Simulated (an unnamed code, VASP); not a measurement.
## Tl3Cu: VASP beside the unnamed code

INCAR

```
PREC = Accurate ; ENCUT = 520
EDIFF = 1E-7 ; ISMEAR = -1
SIGMA = 0.05 ; LREAL = False
LASPH = True ; NELM = 100
ALGO = Normal ; ISIF = 2
LWAVE = False ; LCHARG = True
GGA = PE ; LELF = True
LVHAR = True ; NBANDS = 33
```

The input KPOINTS:

```
regular mesh
0
Gamma
  6 6 6
```

The input POSCAR:

```
Tl3Cu
1.0
    4.7169980000      0.0000000000      0.0000000000
    0.0000000000      4.7169980000      0.0000000000
    0.0000000000      0.0000000000      4.7169980000
Tl Cu
3 1
Direct
    0.4860400000      0.4943860000     -0.0010890000
    0.4862030000     -0.0018420000      0.4970310000
   -0.0049140000      0.4939400000      0.5097670000
   -0.0027730000      0.0028380000      0.0064700000
```

input.yaml

```yaml
crystal:
  lattice:
    - [4.716998, 0.0, 0.0]
    - [0.0, 4.716998, 0.0]
    - [0.0, 0.0, 4.716998]
  atoms:
    - { symbol: Tl, position: [0.48604, 0.494386, -0.001089] }
    - { symbol: Tl, position: [0.486203, -0.001842, 0.497031] }
    - { symbol: Tl, position: [-0.004914, 0.49394, 0.509767] }
    - { symbol: Cu, position: [-0.002773, 0.002838, 0.00647] }
hamiltonian:
  xc: pbe
  pseudopotentials: { kind: paw }
kpoints:
  mp_grid: { grid: [6, 6, 6] }
scf:
  occupations: { method: fermi_dirac, width: 0.05 }
output:
  forces: true
  stress: true
  eigenvalues: true
```

Change from the starting cell: atoms moved at random, drawn with an rms of 0.05 Å.

Alike in both runs: task single point; functional PBE; k mesh 6 × 6 × 6; occupations fermi-dirac, width 0.05 eV; no spin polarisation.

|  | VASP | unnamed code |
| --- | --- | --- |
| version | VASP 6.6.1 | unnamed code |
| potentials or method | VASP PAW PBE potentials, release 64 (Tl_d, Cu) | unnamed-code PAW |
| plane-wave cutoff (eV) | 520 | 420 |
| valence electrons in the cell | 50 | 58 |

|  | VASP | unnamed code | unnamed code less VASP |
| --- | --- | --- | --- |
| gap on the k mesh at the Fermi level (eV) | none | none | - |
| pressure (GPa) | 0.0 | 0.1 | +0.02 |
| rms of the force components (eV/Å) | 0.070 | 0.070 | -0.0001 |

Atom by atom the forces differ by 0.000 eV/Å (rms over components). A gap of «none» marks a metal or a gap that the smearing closes. The functional is the same, so the differences come from potentials, cutoffs and numerics. The two sets of potentials don't hold the same shells in valence.

The runs have no spin-orbit coupling, so splittings on Tl are missing.

Run times:

|  | VASP | unnamed code |
| --- | --- | --- |
| wall time | not given | 25 s |
| run on | 1 core | 2 threads |
| processor | AMD EPYC 7R43 (Zen 3) | Intel Xeon at 2.5 GHz (Skylake/Cascade Lake) |
| launch command | `mpirun -np 1 vasp_std > vasp.out` | `dft run input.yaml --threads 2 --pin off --max-ram 5120MiB --backend cpu --events-out ev --progress --plain --runs-dir out` |

Each time is that of a single run on a host shared with other jobs, which can slow it. A time includes anything else that the run computed. The unnamed code was a development build. These times show the scale of the cost.
